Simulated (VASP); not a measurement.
# Li2Si (R-3m) in VASP: a series of runs

Li2Si is run at these levels: r2SCAN; tasks: single point, relaxation of cell and atoms.

Program: VASP 6.6.1. These are calculated values, not measurements. Logs are shortened: lines on timing, memory, paths and dates and some standing lists are left out, and cuts for length are marked.

### 1 The cell of the first run

It takes space group R-3m (No. 166, trigonal). The conventional cell has a = 4.348 Å, b = 4.348 Å, c = 18.440 Å, α = 90.00°, β = 90.00°, γ = 120.00°. Within 3.4 Å of Li (site symmetry 3m) lie 6 Si at 2.61 to 2.95 Å and 7 Li at 2.65 to 3.18 Å. Within 3.5 Å of Li (site symmetry 3m) lie 4 Si at 2.65 to 2.80 Å and 7 Li at 2.79 to 3.18 Å. Si (site symmetry 3m) has 1 Si at 2.26 Å and 10 Li at 2.61 to 2.95 Å within 3.0 Å.

### 2 Single point, r2SCAN

POSCAR

```
Li2Si
1.0
    2.1740975146      1.2552157853      6.1466077088
   -2.1740975146      1.2552157853      6.1466077088
    0.0000000000     -2.5104315705      6.1466077088
Li Si
4 2
Direct
    0.3560017456      0.3560017456      0.3560017456
    0.6439982544      0.6439982544      0.6439982544
    0.7951456255      0.7951456255      0.7951456255
    0.2048543745      0.2048543745      0.2048543745
    0.0613544036      0.0613544036      0.0613544036
    0.9386455964      0.9386455964      0.9386455964
```

INCAR.step1

```
SYSTEM = Li2Si
  PREC = Accurate
  ENCUT = 520
  ISMEAR = 1
  SIGMA = 0.05
  LREAL = .False.
  LASPH = .True.
  NELM = 60
  NBANDS = 19
  GGA = PE
  ALGO = Normal
  EDIFF = 1E-4
  LWAVE = .True.
  LCHARG = .False.
```

INCAR.step2

```
SYSTEM = Li2Si
  PREC = Accurate
  ENCUT = 520
  EDIFF = 1E-6
  ISMEAR = 1
  SIGMA = 0.05
  LREAL = .False.
  LASPH = .True.
  NELM = 60
  ALGO = Normal
  ISIF = 2
  LWAVE = .False.
  LCHARG = .False.
  METAGGA = R2SCAN
  LMIXTAU = .True.
  NBANDS = 19
  ISTART = 1
```

KPOINTS

```
Automatic mesh
0
Gamma
  5 5 5
  0 0 0
```

Potentials or basis: VASP PAW PBE potentials, release 64 (Li_sv, Si).

Started as:

```bash
$ cat potpaw_PBE.64/Li_sv/POTCAR potpaw_PBE.64/Si/POTCAR > POTCAR
$ cp INCAR.step1 INCAR
$ mpirun -np 1 vasp_std > vasp.out
$ cp INCAR.step2 INCAR
$ mpirun -np 1 vasp_std > vasp.out
```

OUTCAR:

```text
SYSTEM = Li2Si
   PREC = Accurate
   ENCUT = 520
   EDIFF = 1E-6
   ISMEAR = 1
   LREAL = .False.
   LASPH = .True.
   NELM = 60
   ISIF = 2
   METAGGA = R2SCAN
   ISTART = 1

 ion  position               nearest neighbor table
   1  0.356  0.356  0.356-   5 2.61   5 2.61   5 2.61
   2  0.644  0.644  0.644-   6 2.61   6 2.61   6 2.61
   3  0.795  0.795  0.795-   6 2.65   5 2.80   5 2.80   5 2.80
   4  0.205  0.205  0.205-   5 2.65   6 2.80   6 2.80   6 2.80
   5  0.061  0.061  0.061-   6 2.26   1 2.61   1 2.61   1 2.61   4 2.65   3 2.80   3 2.80   3 2.80

   6  0.939  0.939  0.939-   5 2.26   2 2.61   2 2.61   2 2.61   3 2.65   4 2.80   4 2.80   4 2.80

  LATTYP: Found a trigonal (rhomboedric) cell.
 ALAT       =     6.6395069844
 COS(alpha) =     0.7855547798

  Lattice vectors:

 A1 = (   2.1740975146,   1.2552157853,   6.1466077088)
 A2 = (  -2.1740975146,   1.2552157853,   6.1466077088)
 A3 = (   0.0000000000,  -2.5104315705,   6.1466077088)

Analysis of symmetry for initial positions (statically):
=====================================================================
 Subroutine PRICEL returns:
 Original cell was already a primitive cell.

 Routine SETGRP: Setting up the symmetry group for a
 trigonal (rhombohedral) supercell.

 Subroutine GETGRP returns: Found 12 space group operations
 (whereof 12 operations were pure point group operations)
 out of a pool of 12 trial point group operations.

The static configuration has the point symmetry D_3d.

Analysis of symmetry for dynamics (positions and initial velocities):
=====================================================================
 Subroutine PRICEL returns:
 Original cell was already a primitive cell.

 Routine SETGRP: Setting up the symmetry group for a
 trigonal (rhombohedral) supercell.

 Subroutine GETGRP returns: Found 12 space group operations
 (whereof 12 operations were pure point group operations)
 out of a pool of 12 trial point group operations.

The dynamic configuration has the point symmetry D_3d.

 Subroutine INISYM returns: Found 12 space group operations
 (whereof 12 operations are pure point group operations),
 and found     1 'primitive' translations

----------------------------------------------------------------------------------------

                                     Primitive cell

  volume of cell :     100.6431

  direct lattice vectors                    reciprocal lattice vectors
     2.174097515  1.255215785  6.146607709     0.229980485  0.132779295  0.054230455
    -2.174097515  1.255215785  6.146607709    -0.229980485  0.132779295  0.054230455
     0.000000000 -2.510431571  6.146607709     0.000000000 -0.265558589  0.054230455

  length of vectors
     6.639506984  6.639506984  6.639506984     0.271039308  0.271039308  0.271039308

  position of ions in fractional coordinates (direct lattice)
     0.356001746  0.356001746  0.356001746
     0.643998254  0.643998254  0.643998254
     0.795145625  0.795145625  0.795145625
     0.204854375  0.204854375  0.204854375
     0.061354404  0.061354404  0.061354404
     0.938645596  0.938645596  0.938645596

  ion indices of the primitive-cell ions
   primitive index   ion index
                 1           1
                 2           2
                 3           3
                 4           4
                 5           5
                 6           6

----------------------------------------------------------------------------------------

 KPOINTS: Automatic mesh

Automatic generation of k-mesh.
 Grid dimensions read from file:
 generate k-points for:    5    5    5

 Generating k-lattice:

  Cartesian coordinates                     Fractional coordinates (reciprocal lattice)
     0.045996097  0.026555859  0.010846091     0.200000000  0.000000000  0.000000000
    -0.045996097  0.026555859  0.010846091     0.000000000  0.200000000  0.000000000
     0.000000000 -0.053111718  0.010846091     0.000000000  0.000000000  0.200000000

  Length of vectors
     0.054207862  0.054207862  0.054207862

  Shift w.r.t. Gamma in fractional coordinates (k-lattice)
     0.000000000  0.000000000  0.000000000

 Subroutine IBZKPT returns following result:
 ===========================================

 Found     19 irreducible k-points:

 Following reciprocal coordinates:
            Coordinates               Weight
  0.000000  0.000000  0.000000      1.000000
  0.200000 -0.000000 -0.000000      6.000000
  0.400000 -0.000000  0.000000      6.000000
  0.200000  0.200000  0.000000      6.000000
  0.400000  0.200000  0.000000     12.000000
 -0.400000  0.200000  0.000000     12.000000
[... 11 lines left out ...]
  0.400000  0.400000  0.400000      2.000000
 -0.400000  0.400000  0.400000      6.000000
   k-points           NKPTS =     19   k-points in BZ     NKDIM =     19   number of bands    NBANDS=     19
   number of dos      NEDOS =    301   number of ions     NIONS =      6
   total plane-waves  NPLWV = 125000
   dimension x,y,z NGX =    50 NGY =   50 NGZ =   50
   dimension x,y,z NGXF=   100 NGYF=  100 NGZF=  100
   ions per type =               4   2
   NGX,Y,Z   is equivalent  to a cutoff of  12.52, 12.52, 12.52 a.u.
   NGXF,Y,Z  is equivalent  to a cutoff of  25.04, 25.04, 25.04 a.u.
 SYSTEM =  Li2Si
   PREC   = accura    normal or accurate (medium, high low for compatibility)
   ISTART =      1    job   : 0-new  1-cont  2-samecut
   ICHARG =      0    charge: 1-file 2-atom 10-const
   ISPIN  =      1    spin polarized calculation?
   LNONCOLLINEAR =      F non collinear calculations
   LSORBIT =      F    spin-orbit coupling
   LASPH  =      T    aspherical Exc in radial PAW
   ENCUT  =  520.0 eV  38.22 Ry    6.18 a.u.  12.35 12.35 12.35*2*pi/ulx,y,z
   NELM   =     60;   NELMIN=  2; NELMDL=  0     # of ELM steps
   EDIFF  = 0.1E-05   stopping-criterion for ELM
   LREAL  =      F    real-space projection
   EDIFFG = 0.1E-04   stopping-criterion for IOM
   NSW    =      0    number of steps for IOM
   IBRION =     -1    ionic relax: 0-MD 1-quasi-New 2-CG
   NFREE  =      0    steps in history (QN), initial steepest desc. (CG)
   ISIF   =      2    stress and relaxation
   ISYM   =      2    0-nonsym 1-usesym 2-fastsym
   POTIM  = 0.5000    time-step for ionic-motion
   TEBEG  =    0.0;   TEEND  =   0.0 temperature during run
   PSTRESS=    0.0 pullay stress
   NELECT =      20.0000    total number of electrons
   NUPDOWN=      -1.0000    fix difference up-down
   EMIN   =  10.00;   EMAX   =-10.00  energy-range for DOS
   EFERMI =   0.00;   METHOD = LEGACY
   ISMEAR =     1;   SIGMA  =   0.05  broadening in eV -4-tet -1-fermi 0-gaus
   EFERMI_NEDOS =   21; number of points for ismear=-14 and -15
   IALGO  =     38    algorithm
   IMIX   =      4    mixing-type and parameters
     AMIX     =   0.40;   BMIX     =  1.00
     AMIX_MAG =   1.60;   BMIX_MAG =  1.00
  volume/ion in A,a.u.               =      16.77       113.20
  Fermi-wavevector in a.u.,A,eV,Ry     =   0.955337  1.805326 12.417623  0.912670
  Thomas-Fermi vector in A             =   2.084166
   LORBIT       =      0    0 simple, 1 ext, 2 COOP (PROOUT), +10 PAW based schemes
   METAGGA = R2SCAN    functional components
   LHFCALC =     F    Hartree Fock is set to
   AEXX    =    0.0000 exact exchange contribution
   IVDW    =     0    specifies the selected vdW correction
   LEPSILON=     F    determine dielectric tensor
   LRPA    =     F    only Hartree local field effects (RPA)
 non-spin polarized calculation
 Methfessel and Paxton  Order N= 1 SIGMA  =   0.05
  energy-cutoff  :      520.00
  volume of cell :      100.64
 maximum number of plane-waves:      2727
 NGX is ok and might be reduce to    50
   NGX = 25   NGY = 25   NGZ = 25

 number of electron      20.0000000 magnetization

 Free energy of the ion-electron system (eV)
  ---------------------------------------------------
  ext. energy  EPLUGINS =         0.00000000
  ---------------------------------------------------
  free energy    TOTEN  =       -28.56754530 eV

  energy without entropy =      -28.56742979  energy(sigma->0) =      -28.56750680

 E-fermi :   3.1341     XC(G=0):  -8.8043

 val. band max:        3.1144573128   @ k =   0.2000   0.2000   0.0000
 cond. band min:       3.2928661260   @ k =   0.4000   0.4000   0.2000
 fundamental gap:      0.1784088132
 Fermi energy:         3.1340515735

 k-point     1 :       0.0000    0.0000    0.0000
  band No.  band energies     occupation
      1     -44.8325      2.00000
      2     -44.8147      2.00000
      3     -44.5622      2.00000
      4     -44.5199      2.00000
      5      -6.7407      2.00000
      6      -3.1671      2.00000
[... 11 lines left out ...]
     18       9.0918      0.00000
     19      10.4194      0.00000

 k-point     2 :       0.2000   -0.0000   -0.0000
  band No.  band energies     occupation
      1     -44.8310      2.00000
      2     -44.8162      2.00000
      3     -44.5586      2.00000
      4     -44.5235      2.00000
      5      -6.5691      2.00000
      6      -2.9749      2.00000
[... 11 lines left out ...]
     18      10.1322      0.00000
     19      10.1555      0.00000

 k-point     3 :       0.4000   -0.0000    0.0000
  band No.  band energies     occupation
      1     -44.8274      2.00000
      2     -44.8196      2.00000
      3     -44.5503      2.00000
      4     -44.5316      2.00000
      5      -6.2376      2.00000
      6      -2.5863      2.00000
[... 11 lines left out ...]
     18      10.6140      0.00000
     19      11.4454      0.00000

 k-point     4 :       0.2000    0.2000    0.0000
  band No.  band energies     occupation
      1     -44.8310      2.00000
      2     -44.8162      2.00000
      3     -44.5586      2.00000
      4     -44.5235      2.00000
      5      -6.5580      2.00000
      6      -3.0662      2.00000
[... 297 lines left out ...]
     18      10.5015      0.00000
     19      11.4908      0.00000

 k-point    18 :       0.4000    0.4000    0.4000
  band No.  band energies     occupation
      1     -44.8324      2.00000
      2     -44.8149      2.00000
      3     -44.5622      2.00000
      4     -44.5199      2.00000
      5      -6.6443      2.00000
      6      -3.7740      2.00000
[... 11 lines left out ...]
     18       8.1729      0.00000
     19      10.7570      0.00000

 k-point    19 :      -0.4000    0.4000    0.4000
  band No.  band energies     occupation
      1     -44.8308      2.00000
      2     -44.8163      2.00000
      3     -44.5586      2.00000
      4     -44.5234      2.00000
      5      -6.4803      2.00000
      6      -3.5463      2.00000
[... 11 lines left out ...]
     18       8.5102      0.00000
     19      10.2169      0.00000

------------------------ aborting loop because EDIFF is reached ----------------------------------------

  FORCE on cell =-STRESS in cart. coord.  units (eV):
  Direction    XX          YY          ZZ          XY          YZ          ZX
  --------------------------------------------------------------------------------------
  -------------------------------------------------------------------------------------
  Total       -0.1141353     -0.1141353     -0.2373133     -0.0000000     -0.0000000      0.0000000
  in kB       -1.8169651     -1.8169651     -3.7778824     -0.0000000     -0.0000000      0.0000000
  external PRESSURE =      -2.4706042 kB  Pullay stress =       0.0000000 kB

 VOLUME and BASIS-vectors are now :
 -----------------------------------------------------------------------------
  energy-cutoff  :      520.00
  volume of cell :      100.64
      direct lattice vectors                 reciprocal lattice vectors
     2.174097515  1.255215785  6.146607709     0.229980485  0.132779295  0.054230455
    -2.174097515  1.255215785  6.146607709    -0.229980485  0.132779295  0.054230455
     0.000000000 -2.510431571  6.146607709     0.000000000 -0.265558589  0.054230455

 POSITION                                       TOTAL-FORCE (eV/Angst)
 -----------------------------------------------------------------------------------
      0.00000      0.00000      6.56461         0.000000      0.000000      0.015713
      0.00000      0.00000     11.87521         0.000000     -0.000000     -0.015713
      0.00000      0.00000     14.66234         0.000000     -0.000000     -0.030378
      0.00000      0.00000      3.77748         0.000000      0.000000      0.030378
      0.00000      0.00000      1.13136         0.000000     -0.000000     -0.002568
      0.00000      0.00000     17.30846         0.000000      0.000000      0.002568
 -----------------------------------------------------------------------------------
    total drift:                                0.000000      0.000000     -0.000000

  FREE ENERGIE OF THE ION-ELECTRON SYSTEM (eV)
  ---------------------------------------------------
  free  energy   TOTEN  =       -28.5675453011 eV

  energy  without entropy=      -28.5674297888  energy(sigma->0) =      -28.56750680
```

Wall time 4.2 min (1 thread of Intel Xeon Platinum 8488C (Sapphire Rapids), shared host); peak memory 0.39 GiB.

Results:

| Quantity | Value |
| --- | --- |
| Free energy | -28.5675 eV |
| Largest force | 0.030 eV/Å |
| Band gap on the k mesh | zero (bands 10 and 11 overlap by 2.49 eV) |

Forces in eV/Å, atoms in the order of the input:
```
Li   0.000  0.000  0.016
Li   0.000  0.000 -0.016
Li   0.000  0.000 -0.030
Li   0.000  0.000  0.030
Si   0.000  0.000 -0.003
Si   0.000  0.000  0.003
```

Caveat: the cutoff is under 1.25 times the usual one of these potentials, so pressure, stress and relaxed cells hold a basis-set (Pulay) error; the PAW data sets were made with another functional, which shifts forces and pressure a little.

### 3 Relaxation of cell and atoms, r2SCAN

This run uses another cell than the first one, of 16.69 Å³/atom.

POSCAR

```
Li2Si
1.0
    2.1709690000      1.2534100000      6.1324290000
   -2.1709690000      1.2534100000      6.1324290000
    0.0000000000     -2.5068200000      6.1324290000
Li Si
4 2
Direct
    0.3590010000      0.3590010000      0.3590010000
    0.6409990000      0.6409990000      0.6409990000
    0.7949520000      0.7949520000      0.7949520000
    0.2050480000      0.2050480000      0.2050480000
    0.0614670000      0.0614670000      0.0614670000
    0.9385330000      0.9385330000      0.9385330000
```

INCAR.step1

```
SYSTEM = Li2Si
PREC = Accurate
ENCUT = 600
ISMEAR = 1
SIGMA = 0.05
LREAL = .FALSE.
LASPH = .TRUE.
NELM = 80
GGA = PE
ALGO = Normal
EDIFF = 1E-4
LWAVE = .TRUE.
LCHARG = .FALSE.
```

INCAR.step2

```
SYSTEM = Li2Si
PREC = Accurate
ENCUT = 600
EDIFF = 1E-6
ISMEAR = 1
SIGMA = 0.05
LREAL = .FALSE.
LASPH = .TRUE.
NELM = 80
ALGO = Normal
ISIF = 3
LWAVE = .FALSE.
LCHARG = .FALSE.
METAGGA = R2SCAN
LMIXTAU = .TRUE.
IBRION = 2
NSW = 60
EDIFFG = -0.03
ISTART = 1
```

KPOINTS

```
Automatic mesh
0
G
  5 5 5
  0 0 0
```

Potentials or basis: VASP PAW PBE potentials, release 64 (Li_sv, Si).

Started as:

```bash
$ cat potpaw_PBE.64/Li_sv/POTCAR potpaw_PBE.64/Si/POTCAR > POTCAR
$ cp INCAR.step1 INCAR
$ mpirun -np 1 vasp_std > vasp.out
$ cp INCAR.step2 INCAR
$ mpirun -np 1 vasp_std > vasp.out
```

Run time: 31 min. Hardware: 1 thread of Intel Xeon Platinum 8488C (Sapphire Rapids), shared host; peak memory 0.47 GiB.

It converged, with:

```
Free energy                           : -28.5716 eV
Relaxed volume                        : 16.66 Å³/atom
Relaxed cell                          : a = 6.603 Å, b = 6.603 Å, c = 6.603 Å, α = 38.44°, β = 38.44°, γ = 38.44°
Space group after relaxing (to 0.1 Å) : R-3m (No. 166)
Energy gained by relaxing             : 0.7 meV/atom
Ionic steps                           : 9
Pressure after relaxing               : 0.0 GPa
Largest force after relaxing          : 0.018 eV/Å
Band gap on the k mesh                : zero (bands 10 and 11 overlap by 2.48 eV)
```

Forces in eV/Å, atoms in the order of the input:
```
Li   0.000  0.000 -0.006
Li   0.000  0.000  0.006
Li   0.000  0.000 -0.003
Li   0.000  0.000  0.003
Si   0.000  0.000 -0.018
Si   0.000  0.000  0.018
```

Stress tensor (GPa, compression positive):
```
-0.12  0.00  0.00
 0.00 -0.12  0.00
 0.00  0.00  0.29
```

The path:
```
step  energy change (eV)  largest force (eV/Å)  pressure (GPa)  volume (Å³)
   1              0.0000                0.1150           -0.06       100.12
   2             -0.0016                0.1079            0.02       100.03
   3             -0.0022                0.0990            0.06        99.99
   4             -0.0029                0.1183            0.14        99.89
   5             -0.0037                0.0818            0.10        99.91
   6             -0.0038                0.0693            0.09        99.91
   7             -0.0040                0.0443            0.08        99.92
   8             -0.0042                0.0049            0.04        99.95
   9             -0.0044                0.0182            0.01        99.97
```

Final structure:
```xyz
6
Lattice="2.1738 1.2550 6.1072 -2.1738 1.2550 6.1072 0.0000 -2.5101 6.1072" Properties=species:S:1:pos:R:3 pbc="T T T"
Li    0.0000    0.0000    6.5505
Li    0.0000    0.0000   11.7711
Li    0.0000    0.0000   14.5631
Li    0.0000    0.0000    3.7584
Si    0.0000    0.0000    1.1302
Si    0.0000    0.0000   17.1914
```

Levels at points of the mesh, in eV from the Fermi level:
```tsv
k point	band 8	band 9	band 10	band 11	band 12	band 13
(0.00, 0.00, 0.00)	-0.85	-0.85	1.59	1.59	2.81	3.01
```

Caveat: the cutoff is under 1.25 times the usual one of these potentials, so pressure, stress and relaxed cells hold a basis-set (Pulay) error; the PAW data sets were made with another functional, which shifts forces and pressure a little.

The gap in the log of VASP goes by the Fermi energy; the results here count the filled bands.